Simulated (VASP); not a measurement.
# CrTe2 (P-3m1) in VASP: notebook

Runs on CrTe2. Level: PBEsol. Tasks: single point.

All numbers are computed with VASP 6.6.1; they aren't measurements. Logs are shortened: lines on timing, memory, paths and dates and some standing lists are left out, and cuts for length are marked.

### 1 The cell of the first run

Symmetry: P-3m1, No. 164, trigonal system. The conventional cell has a = 3.684 Å, b = 3.684 Å, c = 5.824 Å, α = 90.00°, β = 90.00°, γ = 120.00°. Within 3.5 Å of Cr (site symmetry -3m) lie 6 Te at 2.63 Å. Te (site symmetry 3m) has 3 Cr at 2.63 Å and 3 Te at 3.46 Å within 3.5 Å.

### 2 Single point, PBEsol, collinear spin (22.82 Å³/atom)

Contents of INCAR:

```
SYSTEM = CrTe2
ALGO     = Normal         ! electronic algorithm
EDIFF    = 1E-7           ! SCF threshold, eV
ENCUT    = 520            ! plane-wave cutoff, eV
GGA      = PS             ! functional
ISIF     = 2              ! what is computed and relaxed
ISMEAR   = 0              ! smearing method
ISPIN    = 2              ! spin polarisation
LASPH    = .TRUE.         ! aspherical terms in the spheres
LCHARG   = .TRUE.         ! write CHGCAR
LELF     = .TRUE.         ! ELF
LMAXMIX  = 4              ! l up to which the mixer works
LORBIT   = 11             ! projections on sites
LREAL    = .FALSE.        ! projectors in reciprocal space
LVHAR    = .TRUE.       
LWAVE    = .FALSE.        ! write WAVECAR
MAGMOM   = 2.82 -0.14 -0.14 ! initial moments
NBANDS   = 23             ! bands
NELM     = 150            ! most SCF steps
PREC     = Accurate       ! precision mode
SIGMA    = 0.1            ! smearing width, eV
```

Contents of KPOINTS:

```
k-points
0
G
  12 12 8
  0 0 0
```

Contents of POSCAR:

```
CrTe2
1.0
    3.6841981695      0.0000000000      0.0000000000
   -1.8420990847      3.1906092074      0.0000000000
    0.0000000000      0.0000000000      5.8241550368
Cr Te
1 2
Direct
    0.0000000000      0.0000000000      0.5000000000
    0.3333333333      0.6666666667      0.2348060442
    0.6666666667      0.3333333333      0.7651939558
```

Potentials or basis: VASP PAW PBE potentials, release 64 (Cr_pv, Te).

Run with:

```
$ cat potpaw_PBE.64/Cr_pv/POTCAR potpaw_PBE.64/Te/POTCAR > POTCAR
$ mpirun -np 1 vasp_std > vasp.out
```

OUTCAR:

```text
SYSTEM = CrTe2
   EDIFF = 1E-7
   ENCUT = 520
   GGA = PS
   ISIF = 2
   ISMEAR = 0
   ISPIN = 2
   LASPH = .TRUE.
   LORBIT = 11
   LREAL = .FALSE.
   NELM = 150
   PREC = Accurate

 ion  position               nearest neighbor table
   1  0.000  0.000  0.500-   2 2.63   3 2.63   3 2.63   2 2.63   3 2.63   2 2.63
   2  0.333  0.667  0.235-   1 2.63   1 2.63   1 2.63   3 3.46   3 3.46   3 3.46
   3  0.667  0.333  0.765-   1 2.63   1 2.63   1 2.63   2 3.46   2 3.46   2 3.46

  LATTYP: Found a hexagonal cell.
 ALAT       =     3.6841981695
 C/A-ratio  =     1.5808473836

  Lattice vectors:

 A1 = (   3.6841981695,   0.0000000000,   0.0000000000)
 A2 = (  -1.8420990847,   3.1906092074,   0.0000000000)
 A3 = (   0.0000000000,   0.0000000000,   5.8241550368)

Analysis of symmetry for initial positions (statically):
=====================================================================
 Subroutine PRICEL returns:
 Original cell was already a primitive cell.

 Routine SETGRP: Setting up the symmetry group for a
 hexagonal supercell.

 Subroutine GETGRP returns: Found 12 space group operations
 (whereof 12 operations were pure point group operations)
 out of a pool of 24 trial point group operations.

The static configuration has the point symmetry D_3d.

Analysis of symmetry for dynamics (positions and initial velocities):
=====================================================================
 Subroutine PRICEL returns:
 Original cell was already a primitive cell.

 Routine SETGRP: Setting up the symmetry group for a
 hexagonal supercell.

 Subroutine GETGRP returns: Found 12 space group operations
 (whereof 12 operations were pure point group operations)
 out of a pool of 24 trial point group operations.

The dynamic configuration has the point symmetry D_3d.

Analysis of structural, dynamic, and magnetic symmetry:
=====================================================================
 Subroutine PRICEL returns:
 Original cell was already a primitive cell.

 Routine SETGRP: Setting up the symmetry group for a
 hexagonal supercell.

 Subroutine GETGRP returns: Found 12 space group operations
 (whereof 12 operations were pure point group operations)
 out of a pool of 24 trial point group operations.

The overall configuration has the point symmetry D_3d.

 Subroutine INISYM returns: Found 12 space group operations
 (whereof 12 operations are pure point group operations),
 and found     1 'primitive' translations

----------------------------------------------------------------------------------------

                                     Primitive cell

  volume of cell :      68.4620

  direct lattice vectors                    reciprocal lattice vectors
     3.684198170  0.000000000  0.000000000     0.271429482  0.156709884  0.000000000
    -1.842099085  3.190609207  0.000000000     0.000000000  0.313419769  0.000000000
     0.000000000  0.000000000  5.824155037     0.000000000  0.000000000  0.171698726

  length of vectors
     3.684198170  3.684198170  5.824155037     0.313419769  0.313419769  0.171698726

  position of ions in fractional coordinates (direct lattice)
     0.000000000  0.000000000  0.500000000
     0.333333333  0.666666667  0.234806044
     0.666666667  0.333333333  0.765193956

  ion indices of the primitive-cell ions
   primitive index   ion index
                 1           1
                 2           2
                 3           3

----------------------------------------------------------------------------------------

 KPOINTS: k-points

Automatic generation of k-mesh.
 Grid dimensions read from file:
 generate k-points for:   12   12    8

 Generating k-lattice:

  Cartesian coordinates                     Fractional coordinates (reciprocal lattice)
     0.022619123  0.013059157  0.000000000     0.083333333  0.000000000  0.000000000
     0.000000000  0.026118314  0.000000000     0.000000000  0.083333333  0.000000000
     0.000000000  0.000000000  0.021462341     0.000000000  0.000000000  0.125000000

  Length of vectors
     0.026118314  0.026118314  0.021462341

  Shift w.r.t. Gamma in fractional coordinates (k-lattice)
     0.000000000  0.000000000  0.000000000

 Subroutine IBZKPT returns following result:
 ===========================================

 Found    131 irreducible k-points:

 Following reciprocal coordinates:
            Coordinates               Weight
  0.000000  0.000000  0.000000      1.000000
  0.083333  0.000000  0.000000      6.000000
  0.166667  0.000000  0.000000      6.000000
  0.250000 -0.000000  0.000000      6.000000
  0.333333  0.000000  0.000000      6.000000
  0.416667  0.000000  0.000000      6.000000
[... 16 lines left out ...]
  0.166667  0.000000  0.125000      6.000000
  0.000000  0.166667  0.125000      6.000000
 [... further k-points ...]
   k-points           NKPTS =    131   k-points in BZ     NKDIM =    131   number of bands    NBANDS=     23
   number of dos      NEDOS =    301   number of ions     NIONS =      3
   total plane-waves  NPLWV =  37632
   dimension x,y,z NGX =    28 NGY =   28 NGZ =   48
   dimension x,y,z NGXF=    56 NGYF=   56 NGZF=   96
   ions per type =               1   2
   NGX,Y,Z   is equivalent  to a cutoff of  12.63, 12.63, 13.70 a.u.
   NGXF,Y,Z  is equivalent  to a cutoff of  25.27, 25.27, 27.40 a.u.
 SYSTEM =  CrTe2
   PREC   = accura    normal or accurate (medium, high low for compatibility)
   ISTART =      0    job   : 0-new  1-cont  2-samecut
   ICHARG =      2    charge: 1-file 2-atom 10-const
   ISPIN  =      2    spin polarized calculation?
   LNONCOLLINEAR =      F non collinear calculations
   LSORBIT =      F    spin-orbit coupling
   LASPH  =      T    aspherical Exc in radial PAW
   ENCUT  =  520.0 eV  38.22 Ry    6.18 a.u.   6.85  6.85 10.83*2*pi/ulx,y,z
   NELM   =    150;   NELMIN=  2; NELMDL= -5     # of ELM steps
   EDIFF  = 0.1E-06   stopping-criterion for ELM
   LREAL  =      F    real-space projection
   EDIFFG = 0.1E-05   stopping-criterion for IOM
   NSW    =      0    number of steps for IOM
   IBRION =     -1    ionic relax: 0-MD 1-quasi-New 2-CG
   NFREE  =      0    steps in history (QN), initial steepest desc. (CG)
   ISIF   =      2    stress and relaxation
   ISYM   =      2    0-nonsym 1-usesym 2-fastsym
   POTIM  = 0.5000    time-step for ionic-motion
   TEBEG  =    0.0;   TEEND  =   0.0 temperature during run
   PSTRESS=    0.0 pullay stress
   NELECT =      24.0000    total number of electrons
   NUPDOWN=      -1.0000    fix difference up-down
   EMIN   =  10.00;   EMAX   =-10.00  energy-range for DOS
   EFERMI =   0.00;   METHOD = LEGACY
   ISMEAR =     0;   SIGMA  =   0.10  broadening in eV -4-tet -1-fermi 0-gaus
   EFERMI_NEDOS =   21; number of points for ismear=-14 and -15
   IALGO  =     38    algorithm
   IMIX   =      4    mixing-type and parameters
     AMIX     =   0.40;   BMIX     =  1.00
     AMIX_MAG =   1.60;   BMIX_MAG =  1.00
  volume/ion in A,a.u.               =      22.82       154.00
  Fermi-wavevector in a.u.,A,eV,Ry     =   1.154327  2.181361 18.129356  1.332470
  Thomas-Fermi vector in A             =   2.290964
   LORBIT       =     11    0 simple, 1 ext, 2 COOP (PROOUT), +10 PAW based schemes
   GGA     = PS    functional components
   LHFCALC =     F    Hartree Fock is set to
   AEXX    =    0.0000 exact exchange contribution
   IVDW    =     0    specifies the selected vdW correction
   LEPSILON=     F    determine dielectric tensor
   LRPA    =     F    only Hartree local field effects (RPA)
 spin polarized calculation
 Gauss-broadening in eV      SIGMA  =   0.10
  energy-cutoff  :      520.00
  volume of cell :       68.46
 maximum number of plane-waves:      1874
   NGX = 13   NGY = 13   NGZ = 21

 number of electron      23.9999996 magnetization       2.3430313

 Free energy of the ion-electron system (eV)
  ---------------------------------------------------
  ext. energy  EPLUGINS =         0.00000000
  ---------------------------------------------------
  free energy    TOTEN  =       -17.71630661 eV

  energy without entropy =      -17.70950059  energy(sigma->0) =      -17.71290360

 E-fermi :   8.1213     XC(G=0): -10.7086

 val. band max:        8.1167752091   @ k =  -0.1667   0.4167   0.2500
 cond. band min:       8.1238532556   @ k =   0.0000   0.2500   0.1250
 fundamental gap:      0.0070780465
 Fermi energy:         8.1212868905

 spin component 1

 k-point     1 :       0.0000    0.0000    0.0000
  band No.  band energies     occupation
      1     -35.5660      1.00000
      2     -35.5588      1.00000
      3     -35.5588      1.00000
      4      -5.2072      1.00000
      5      -2.7190      1.00000
      6       1.9828      1.00000
[... 15 lines left out ...]
     22      17.5404      0.00000
     23      18.6312      0.00000

 k-point     2 :       0.0833    0.0000    0.0000
  band No.  band energies     occupation
      1     -35.5658      1.00000
      2     -35.5599      1.00000
      3     -35.5590      1.00000
      4      -5.1188      1.00000
      5      -2.6790      1.00000
      6       2.0850      1.00000
[... 15 lines left out ...]
     22      17.2990      0.00000
     23      17.5518      0.00000
[... 544 lines left out ...]
     22      16.8352      0.00000
     23      17.3390      0.00000

 k-point    24 :       0.0000    0.1667    0.1250
  band No.  band energies     occupation
      1     -35.5651      1.00000
      2     -35.5628      1.00000
      3     -35.5597      1.00000
      4      -4.7987      1.00000
      5      -2.7240      1.00000
      6       2.6245      1.00000
[... 15 lines left out ...]
     22      16.3269      0.00000
     23      17.3784      0.00000

 [... further k-points ...]

 spin component 2

 k-point     1 :       0.0000    0.0000    0.0000
  band No.  band energies     occupation
      1     -33.1098      1.00000
      2     -33.0175      1.00000
      3     -33.0175      1.00000
      4      -5.2358      1.00000
      5      -2.8153      1.00000
      6       2.1646      1.00000
[... 15 lines left out ...]
     22      18.1251      0.00000
     23      18.8739      0.00000

 k-point     2 :       0.0833    0.0000    0.0000
  band No.  band energies     occupation
      1     -33.1095      1.00000
      2     -33.0188      1.00000
      3     -33.0178      1.00000
      4      -5.1488      1.00000
      5      -2.7741      1.00000
      6       2.2654      1.00000
[... 15 lines left out ...]
     22      17.9604      0.00000
     23      18.0017      0.00000
[... 544 lines left out ...]
     22      17.6595      0.00000
     23      17.7413      0.00000

 k-point    24 :       0.0000    0.1667    0.1250
  band No.  band energies     occupation
      1     -33.1086      1.00000
      2     -33.0224      1.00000
      3     -33.0186      1.00000
      4      -4.8337      1.00000
      5      -2.8084      1.00000
      6       2.7995      1.00000
[... 15 lines left out ...]
     22      17.7442      0.00000
     23      17.9569      0.00000

 [... further k-points ...]

------------------------ aborting loop because EDIFF is reached ----------------------------------------

  FORCE on cell =-STRESS in cart. coord.  units (eV):
  Direction    XX          YY          ZZ          XY          YZ          ZX
  --------------------------------------------------------------------------------------
  -------------------------------------------------------------------------------------
  Total        1.3979942      1.3979942      1.3885143      0.0000000      0.0000000     -0.0000000
  in kB       32.7164696     32.7164696     32.4946159      0.0000000      0.0000000     -0.0000000
  external PRESSURE =      32.6425184 kB  Pullay stress =       0.0000000 kB

 VOLUME and BASIS-vectors are now :
 -----------------------------------------------------------------------------
  energy-cutoff  :      520.00
  volume of cell :       68.46
      direct lattice vectors                 reciprocal lattice vectors
     3.684198170  0.000000000  0.000000000     0.271429482  0.156709884  0.000000000
    -1.842099085  3.190609207  0.000000000     0.000000000  0.313419769  0.000000000
     0.000000000  0.000000000  5.824155037     0.000000000  0.000000000  0.171698726

 POSITION                                       TOTAL-FORCE (eV/Angst)
 -----------------------------------------------------------------------------------
      0.00000      0.00000      2.91208         0.000000      0.000000      0.000000
     -0.00000      2.12707      1.36755        -0.000000      0.000000     -0.005347
      1.84210      1.06354      4.45661         0.000000      0.000000      0.005347
 -----------------------------------------------------------------------------------
    total drift:                               -0.000000     -0.000000      0.000000

  FREE ENERGIE OF THE ION-ELECTRON SYSTEM (eV)
  ---------------------------------------------------
  free  energy   TOTEN  =       -17.7163066120 eV

  energy  without entropy=      -17.7095005917  energy(sigma->0) =      -17.71290360

 total charge

# of ion       s       p       d       tot
------------------------------------------
    1        0.294   6.271   4.232  10.797
    2        1.387   1.971   0.056   3.413
    3        1.387   1.971   0.056   3.413
--------------------------------------------------
tot          3.068  10.212   4.344  17.624

 magnetization (x)

# of ion       s       p       d       tot
------------------------------------------
    1        0.036   0.022   2.493   2.551
    2       -0.004  -0.141   0.007  -0.138
    3       -0.004  -0.141   0.007  -0.138
--------------------------------------------------
tot          0.028  -0.259   2.506   2.275
```

Run time: 7 min. Hardware: 1 thread of Intel Xeon Platinum 8488C (Sapphire Rapids), shared host; peak memory 0.44 GiB.

Results:

```yaml
Free_energy: -17.7163 eV
Pressure: 3.3 GPa
Largest_force: 0.005 eV/Å
Net_moment: 2.34 μB per cell
Site_moments: Cr +2.55; Te -0.14 μB
Valence_electrons_inside_the_program's_atomic_spheres: Cr 10.80; Te 3.41
```

Forces in eV/Å, atoms in the order of the input:
```
Cr   0.000  0.000  0.000
Te   0.000  0.000 -0.005
Te   0.000  0.000  0.005
```

Caveat: the cell stands under pressure; an empty level that is flat over the whole mesh can mark a ghost state of the potentials, or a narrow d or f band; the PAW data sets were made with another functional, which shifts forces and pressure a little; spin-orbit coupling is left out, which moves the levels of the heavy elements; a cell with one magnetic atom can't hold antiferromagnetic order, which such compounds often take.

### 3 Single point, PBEsol, collinear spin (25.01 Å³/atom)

This run uses another cell than the first one, of 25.01 Å³/atom.

Contents of INCAR:

```
PREC     = Accurate       # precision mode
ENCUT    = 520            # plane-wave cutoff, eV
EDIFF    = 1E-6           # SCF threshold, eV
ISMEAR   = 0              # smearing method
SIGMA    = 0.1            # smearing width, eV
LREAL    = F              # projectors in reciprocal space
LASPH    = T              # aspherical terms in the spheres
NELM     = 150            # most SCF steps
ALGO     = Normal         # electronic algorithm
ISIF     = 2              # what is computed and relaxed
LWAVE    = F              # write WAVECAR
LCHARG   = T              # write CHGCAR
ISPIN    = 2              # spin polarisation
MAGMOM   = 2.82 -0.14 -0.14 # initial moments
LORBIT   = 11             # projections on sites
LMAXMIX  = 4              # l up to which the mixer works
GGA      = PS             # functional
LELF     = T              # ELF
LVHAR    = T            
NBANDS   = 23             # bands
```

Contents of KPOINTS:

```
regular mesh
0
Gamma
  12 12 8
```

Contents of POSCAR:

```
CrTe2
1.0
    3.7781143681      0.0000000000      0.0000000000
   -1.8890571840      3.2719430212      0.0000000000
    0.0000000000      0.0000000000      6.0684539740
Cr Te
1 2
Direct
    0.0000000000      0.0000000000      0.5000000000
    0.3333333333      0.6666666667      0.2467712544
    0.6666666667      0.3333333333      0.7532287456
```

Potentials or basis: VASP PAW PBE potentials, release 64 (Cr_pv, Te).

Run with:

```
$ cat potpaw_PBE.64/Cr_pv/POTCAR potpaw_PBE.64/Te/POTCAR > POTCAR
$ mpirun -np 1 vasp_std > vasp.out
```

Run time: 11 min. Hardware: 1 thread of Intel Xeon 8481C, shared host; peak memory 0.46 GiB.

Results (log left out):

| Quantity | Value |
| --- | --- |
| Free energy | -17.7491 eV |
| Pressure | -1.1 GPa |
| Largest force | 0.005 eV/Å |
| Net moment | 2.41 μB per cell |
| Site moments | Cr +2.67; Te -0.16 μB |
| Valence electrons inside the program's atomic spheres | Cr 10.71; Te 3.38 |

Forces in eV/Å, atoms in the order of the input:
```
Cr   0.000  0.000  0.000
Te   0.000  0.000 -0.005
Te   0.000  0.000  0.005
```

Levels at points of the mesh, in eV from the Fermi level:
Spin up:
```csv
k point,band 10,band 11,band 12,band 13,band 14,band 15,band 16,band 17
"(0.00, 0.00, 0.00)",-1.20,-0.97,1.17,1.17,1.51,2.57,2.57,4.86
"(0.50, 0.00, 0.00)",-2.36,-1.43,-1.00,-0.80,-0.57,1.36,2.81,4.87
"(0.00, 0.00, 0.50)",-1.21,-1.21,-0.16,0.82,0.82,3.05,3.05,5.36
"(0.50, 0.00, 0.50)",-1.34,-0.89,-0.80,-0.63,-0.62,1.87,2.47,4.52
```
Spin down:
```tsv
k point	band 9	band 10	band 11	band 12	band 13	band 14
(0.00, 0.00, 0.00)	1.07	1.07	1.12	1.12	1.38	1.39
(0.50, 0.00, 0.00)	-2.06	-1.50	-1.46	0.82	1.83	1.98
(0.00, 0.00, 0.50)	-1.53	0.70	0.70	1.11	1.11	1.90
(0.50, 0.00, 0.50)	-1.88	-0.88	-0.64	0.66	1.81	1.99
```

Caveat: an empty level that is flat over the whole mesh can mark a ghost state of the potentials, or a narrow d or f band; the PAW data sets were made with another functional, which shifts forces and pressure a little; spin-orbit coupling is left out, which moves the levels of the heavy elements; this functional lacks dispersion, which binds layers or chains, so the pressure and a relaxed spacing across them are unreliable; a cell with one magnetic atom can't hold antiferromagnetic order, which such compounds often take.
